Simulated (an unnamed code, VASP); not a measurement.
**Cross-check of Ta between VASP and the unnamed code**

Wanted: the spread between two codes on one cell, functional and k mesh. The cell is taken from a series of runs on this material, whose earlier steps may have relaxed, scaled, displaced or heated it; both programs get it as it stands.

Calculated with the unnamed code; plane waves, with VASP 6.6.1 beside it; LDA.

## Step 1: Set-up

Symmetry: Im-3m, No. 229, cubic system. The conventional cell has a = 3.336 Å, b = 3.336 Å, c = 3.336 Å, α = 90.00°, β = 90.00°, γ = 90.00°. Nearest to Ta lie 8 Ta at 2.89 Å.

Structure file:

```cif
data_structure
_symmetry_space_group_name_H-M 'Im-3m'
_symmetry_Int_Tables_number 229
_cell_length_a 3.3363
_cell_length_b 3.3363
_cell_length_c 3.3363
_cell_angle_alpha 90.000
_cell_angle_beta 90.000
_cell_angle_gamma 90.000
_cell_volume 37.14
loop_
_atom_site_label
_atom_site_type_symbol
_atom_site_symmetry_multiplicity
_atom_site_Wyckoff_symbol
_atom_site_fract_x
_atom_site_fract_y
_atom_site_fract_z
_atom_site_occupancy
Ta1 Ta 2 a 0.00000 0.00000 0.00000 1
```

## Step 2: VASP: elastic constants, LDA

Elastic constants are differences of stresses under small strains, so they test the stress and the mesh.

Lines of VASP's logs that name or quote its potential files are left out.

INCAR reads:

```
SYSTEM = Ta
PREC = Accurate
ENCUT = 500
EDIFF = 1E-08
NELM = 120
ISMEAR = -1
SIGMA = 1
LREAL = .FALSE.
ALGO = Normal
GGA = CA
NBANDS = 11
LASPH = .TRUE.
LORBIT = 11
LWAVE = .FALSE.
LCHARG = .FALSE.
ISIF = 3
IBRION = 6
NFREE = 2
POTIM = 0.015
NSW = 1
GGA_COMPAT = .FALSE.
KPAR = 2
```

POSCAR reads:

```
Ta
1.0
   -1.6681597431      1.6681597431      1.6681597431
    1.6681597431     -1.6681597431      1.6681597431
    1.6681597431      1.6681597431     -1.6681597431
Ta
1
Direct
    0.0000000000      0.0000000000      0.0000000000
```

KPOINTS reads:

```
Automatic mesh
0
Gamma
28 28 28
0 0 0
```

The projector-augmented-wave data sets are Ta_pv (LDA family, release 64).

Started as:

```
$ mpirun -np 2 vasp_std
```

Numbers of over 12 decimals in the logs are rounded to 6 here.

The log of the run:

```text
[banner, memory and clock lines left out]
running    2 mpi-ranks, on    1 nodes
 distrk:  each k-point on    1 cores,    2 groups
 distr:  one band on    1 cores,    1 groups

 POSCAR found type information on POSCAR Ta
 POSCAR found :  1 types and       1 ions
 LDA part: xc-table for (Slater(with rela. corr.)+CA(PZ))
 , standard interpolation
 POSCAR, INCAR and KPOINTS ok, starting setup
 FFT: planning ... GRIDC
 FFT: planning ... GRID_SOFT
 FFT: planning ... GRID
 WAVECAR not read
 entering main loop
       N       E                     dE             d eps       ncg     rms          rms(c)
DAV:   1     0.549202736525E+02    0.54920E+02   -0.60899E+03 13768   0.918E+02
DAV:   2    -0.138474685403E+02   -0.68768E+02   -0.66884E+02 15188   0.244E+02
DAV:   3    -0.148698791376E+02   -0.10224E+01   -0.10033E+01 16780   0.283E+01
DAV:   4    -0.148743055952E+02   -0.44265E-02   -0.44189E-02 15329   0.184E+00
DAV:   5    -0.148743301726E+02   -0.24577E-04   -0.24571E-04 16346   0.120E-01    0.119E+01
DAV:   6    -0.145378086128E+02    0.33652E+00   -0.30614E-01 15606   0.575E+00    0.560E+00
DAV:   7    -0.144404021302E+02    0.97406E-01   -0.22397E-01 15705   0.460E+00    0.333E-01
DAV:   8    -0.144386695435E+02    0.17326E-02   -0.69282E-03 16954   0.693E-01    0.411E-02
DAV:   9    -0.144386722834E+02   -0.27400E-05   -0.36913E-05 15708   0.514E-02    0.223E-02
DAV:  10    -0.144386721585E+02    0.12494E-06   -0.27136E-06 16274   0.186E-02    0.277E-03
DAV:  11    -0.144386721227E+02    0.35844E-07   -0.19883E-07 15346   0.480E-03    0.713E-04
DAV:  12    -0.144386721208E+02    0.18715E-08   -0.99984E-09 10298   0.941E-04
   1 F= -.14438672E+02 E0= -.12879743E+02  d E =-.311786E+01
[... from here on, the cycles between the ionic steps are left out ...]
   2 F= -.14437281E+02 E0= -.12854697E+02  d E =-.316517E+01
   3 F= -.14434496E+02 E0= -.12898266E+02  d E =-.307246E+01
   4 F= -.14437281E+02 E0= -.12854701E+02  d E =-.316516E+01
   6 F= -.14437281E+02 E0= -.12854701E+02  d E =-.316516E+01
   7 F= -.14434496E+02 E0= -.12898266E+02  d E =-.307246E+01
   8 F= -.14437492E+02 E0= -.12878827E+02  d E =-.311733E+01
   9 F= -.14437492E+02 E0= -.12878827E+02  d E =-.311733E+01
  10 F= -.14437492E+02 E0= -.12878828E+02  d E =-.311733E+01
  11 F= -.14437492E+02 E0= -.12878828E+02  d E =-.311733E+01
  12 F= -.14437492E+02 E0= -.12878828E+02  d E =-.311733E+01
  13 F= -.14437492E+02 E0= -.12878829E+02  d E =-.311733E+01
  14 F= -.14438673E+02 E0= -.12879744E+02  d E =-.311786E+01
 Finite differences progress:
  Degree of freedom:   7/  7
  Displacement:        1/  2
  Total:              13/ 14
 bond charge predicted
       N       E                     dE             d eps       ncg     rms          rms(c)
DAV:   1    -0.144249809525E+02    0.13692E-01   -0.27983E+00 13984   0.178E+01    0.129E-01
DAV:   2    -0.144389804781E+02   -0.14000E-01   -0.14870E-01 13968   0.387E+00    0.800E-02
DAV:   3    -0.144386666110E+02    0.31387E-03   -0.10815E-03 15276   0.334E-01    0.863E-03
DAV:   4    -0.144386711882E+02   -0.45772E-05   -0.78062E-05 14832   0.868E-02    0.366E-03
DAV:   5    -0.144386722803E+02   -0.10922E-05   -0.13438E-06 16012   0.115E-02    0.966E-04
DAV:   6    -0.144386726216E+02   -0.34129E-06   -0.75169E-08 15663   0.276E-03    0.693E-05
DAV:   7    -0.144386726542E+02   -0.32531E-07   -0.19874E-09  9750   0.450E-04    0.187E-05
DAV:   8    -0.144386726517E+02    0.24756E-08   -0.14987E-10  7638   0.134E-04
  15 F= -.14438673E+02 E0= -.12879744E+02  d E =-.311786E+01
 Finite differences progress:
  Degree of freedom:   7/  7
  Displacement:        2/  2
  Total:              14/ 14
```

From OUTCAR (step 2):

```text
ion  position               nearest neighbor table
   1  0.000  0.000  0.000-

  LATTYP: Found a body centered cubic cell.
 ALAT       =     3.3363194862

 Subroutine GETGRP returns: Found 48 space group operations
 (whereof 48 operations were pure point group operations)

The static configuration has the point symmetry O_h .

 Found    624 irreducible k-points:

   k-points           NKPTS =    624   k-points in BZ     NKDIM =    624   number of bands    NBANDS=     11

   dimension x,y,z NGX =    24 NGY =   24 NGZ =   24
   dimension x,y,z NGXF=    48 NGYF=   48 NGZF=   48

   ENCUT  =  500.0 eV  36.75 Ry    6.06 a.u.   5.27  5.27  5.27*2*pi/ulx,y,z

   NELECT =      11.0000    total number of electrons

 k-points in reciprocal lattice and weights: Automatic mesh
   0.00000000  0.00000000  0.00000000       0.000
   0.03571429  0.00000000  0.00000000       0.001
   0.07142857  0.00000000  0.00000000       0.001
   0.10714286  0.00000000  0.00000000       0.001
   0.14285714  0.00000000  0.00000000       0.001
   0.17857143  0.00000000  0.00000000       0.001
   0.21428571  0.00000000  0.00000000       0.001
   0.25000000  0.00000000  0.00000000       0.001
   0.28571429  0.00000000  0.00000000       0.001
[...]
0.50000000  0.50000000  0.46428571       0.001
   0.50000000  0.50000000  0.50000000       0.000

 average (electrostatic) potential at core
       1 -37.0127

 E-fermi :   5.6474

 k-point     1 :       0.0000    0.0000    0.0000
  band No.  band energies     occupation
    ...
      3     -27.7041      2.00000
      4      -2.5785      1.99946
      5       5.8931      0.87777
      6       5.8931      0.87777
      7       5.8931      0.87777
      8       9.0412      0.06498
      9       9.0412      0.06498
     10      18.9736      0.00000
     11      20.0667      0.00000

 k-point     2 :       0.0357    0.0000    0.0000
  band No.  band energies     occupation
    ...
      3     -27.7042      2.00000
      4      -2.5226      1.99943
      5       5.8569      0.89562
      6       5.8840      0.88222
      7       5.9472      0.85120
      8       8.9801      0.06893
      9       9.0413      0.06497
     10      18.9735      0.00000
     11      20.1175      0.00000

 k-point     3 :       0.0714    0.0000    0.0000
  band No.  band energies     occupation
    ...
      3     -27.7044      2.00000
      4      -2.3574      1.99933
      5       5.7522      0.94764
      6       5.8514      0.89836
      7       6.1090      0.77321
      8       8.8210      0.08034
      9       9.0429      0.06488
     10      18.9734      0.00000
     11      20.2604      0.00000

  Total        0.0846857      0.0846857      0.0846857      0.0000000      0.0000000      0.0000000
  in kB        7.3071490      7.3071490      7.3071490      0.0000000      0.0000000      0.0000000
  external PRESSURE =       7.3071490 kB  Pullay stress =       0.0000000 kB

  energy-cutoff  :      500.00
  volume of cell :       18.57
      direct lattice vectors                 reciprocal lattice vectors
    -1.668159743  1.668159743  1.668159743     0.000000000  0.299731487  0.299731487
     1.668159743 -1.668159743  1.668159743     0.299731487  0.000000000  0.299731487
     1.668159743  1.668159743 -1.668159743     0.299731487  0.299731487  0.000000000

 POSITION                                       TOTAL-FORCE (eV/Angst)
 -----------------------------------------------------------------------------------
     -0.01500      0.00000      0.00000         0.000000      0.000000     -0.000000
 -----------------------------------------------------------------------------------
    total drift:                               -0.000004     -0.000000     -0.000000

  FREE ENERGIE OF THE ION-ELECTRON SYSTEM (eV)
  ---------------------------------------------------
  free  energy   TOTEN  =       -14.4386726517 eV

  energy  without entropy=      -11.3208154606  energy(sigma->0) =      -12.87974406

  SYMMETRIZED ELASTIC MODULI (kBar)
 Direction    XX          YY          ZZ          XY          YZ          ZX
 --------------------------------------------------------------------------------
 XX        2126.7836   1396.6548   1396.6548      0.0000      0.0000      0.0000
 YY        1396.6548   2126.7836   1396.6548     -0.0000      0.0000      0.0000
 ZZ        1396.6548   1396.6548   2126.7836      0.0000     -0.0000      0.0000
 XY           0.0000     -0.0000      0.0000    908.7016      0.0000     -0.0000
 YZ           0.0000      0.0000     -0.0000      0.0000    908.7016      0.0000
 ZX           0.0000      0.0000      0.0000     -0.0000      0.0000    908.7016
 --------------------------------------------------------------------------------

 Eigenvectors and eigenvalues of the dynamical matrix
 ----------------------------------------------------

   1 f  =    0.000000 THz     0.000000 2PiTHz    0.000000 cm-1     0.000000 meV
             X         Y         Z           dx          dy          dz
      0.000000  0.000000  0.000000     1.000000    0.000000    0.000000

   2 f  =    0.000000 THz     0.000000 2PiTHz    0.000000 cm-1     0.000000 meV
             X         Y         Z           dx          dy          dz
      0.000000  0.000000  0.000000     0.000000    1.000000    0.000000

   3 f  =    0.000000 THz     0.000000 2PiTHz    0.000000 cm-1     0.000000 meV
             X         Y         Z           dx          dy          dz
      0.000000  0.000000  0.000000     0.000000    0.000000    1.000000

 ELASTIC MODULI CONTR FROM IONIC RELAXATION (kBar)
 Direction    XX          YY          ZZ          XY          YZ          ZX
 --------------------------------------------------------------------------------
 XX           0.0000      0.0000      0.0000      0.0000      0.0000      0.0000
 YY           0.0000      0.0000      0.0000      0.0000      0.0000      0.0000
 ZZ           0.0000      0.0000      0.0000      0.0000      0.0000      0.0000
 XY           0.0000      0.0000      0.0000      0.0000      0.0000      0.0000
 YZ           0.0000      0.0000      0.0000      0.0000      0.0000      0.0000
 ZX           0.0000      0.0000      0.0000      0.0000      0.0000      0.0000
 --------------------------------------------------------------------------------

 TOTAL ELASTIC MODULI (kBar)
 Direction    XX          YY          ZZ          XY          YZ          ZX
 --------------------------------------------------------------------------------
 XX        2126.7836   1396.6548   1396.6548      0.0000      0.0000      0.0000
 YY        1396.6548   2126.7836   1396.6548     -0.0000      0.0000      0.0000
 ZZ        1396.6548   1396.6548   2126.7836      0.0000     -0.0000      0.0000
 XY           0.0000     -0.0000      0.0000    908.7016      0.0000     -0.0000
 YZ           0.0000      0.0000     -0.0000      0.0000    908.7016      0.0000
 ZX           0.0000      0.0000      0.0000     -0.0000      0.0000    908.7016
 --------------------------------------------------------------------------------

 total charge
# of ion       s       p       d       tot
------------------------------------------
    1        0.363   6.156   2.407   8.926

[... 3 further parts left out ...]
```

This run has no spin polarisation. Its electron count is odd, so without a moment it is a metal by construction. The last energy, forces, stress and levels in OUTCAR belong to the last displaced cell, not to the cell of POSCAR.

Levels, forces or a CONTCAR printed for this step are those of its last displaced cell, not of the structure at rest.

(Continued in part 2 of 2.)

[Lines on the potential files, build, host, timing and source positions are cut from VASP's logs without a mark.]

[Logs are printed without paths, hosts, clocks, repeated set-up lines and the standing remarks that a program may print on its own settings, such as how far it seeks lower states.]

[Hosts, paths, dates, database ids (printed as entryN), source tags and the programs' standing remarks are cut or masked in the printed files.]

[VASP runs that did not converge can be left out without a line of their own.]
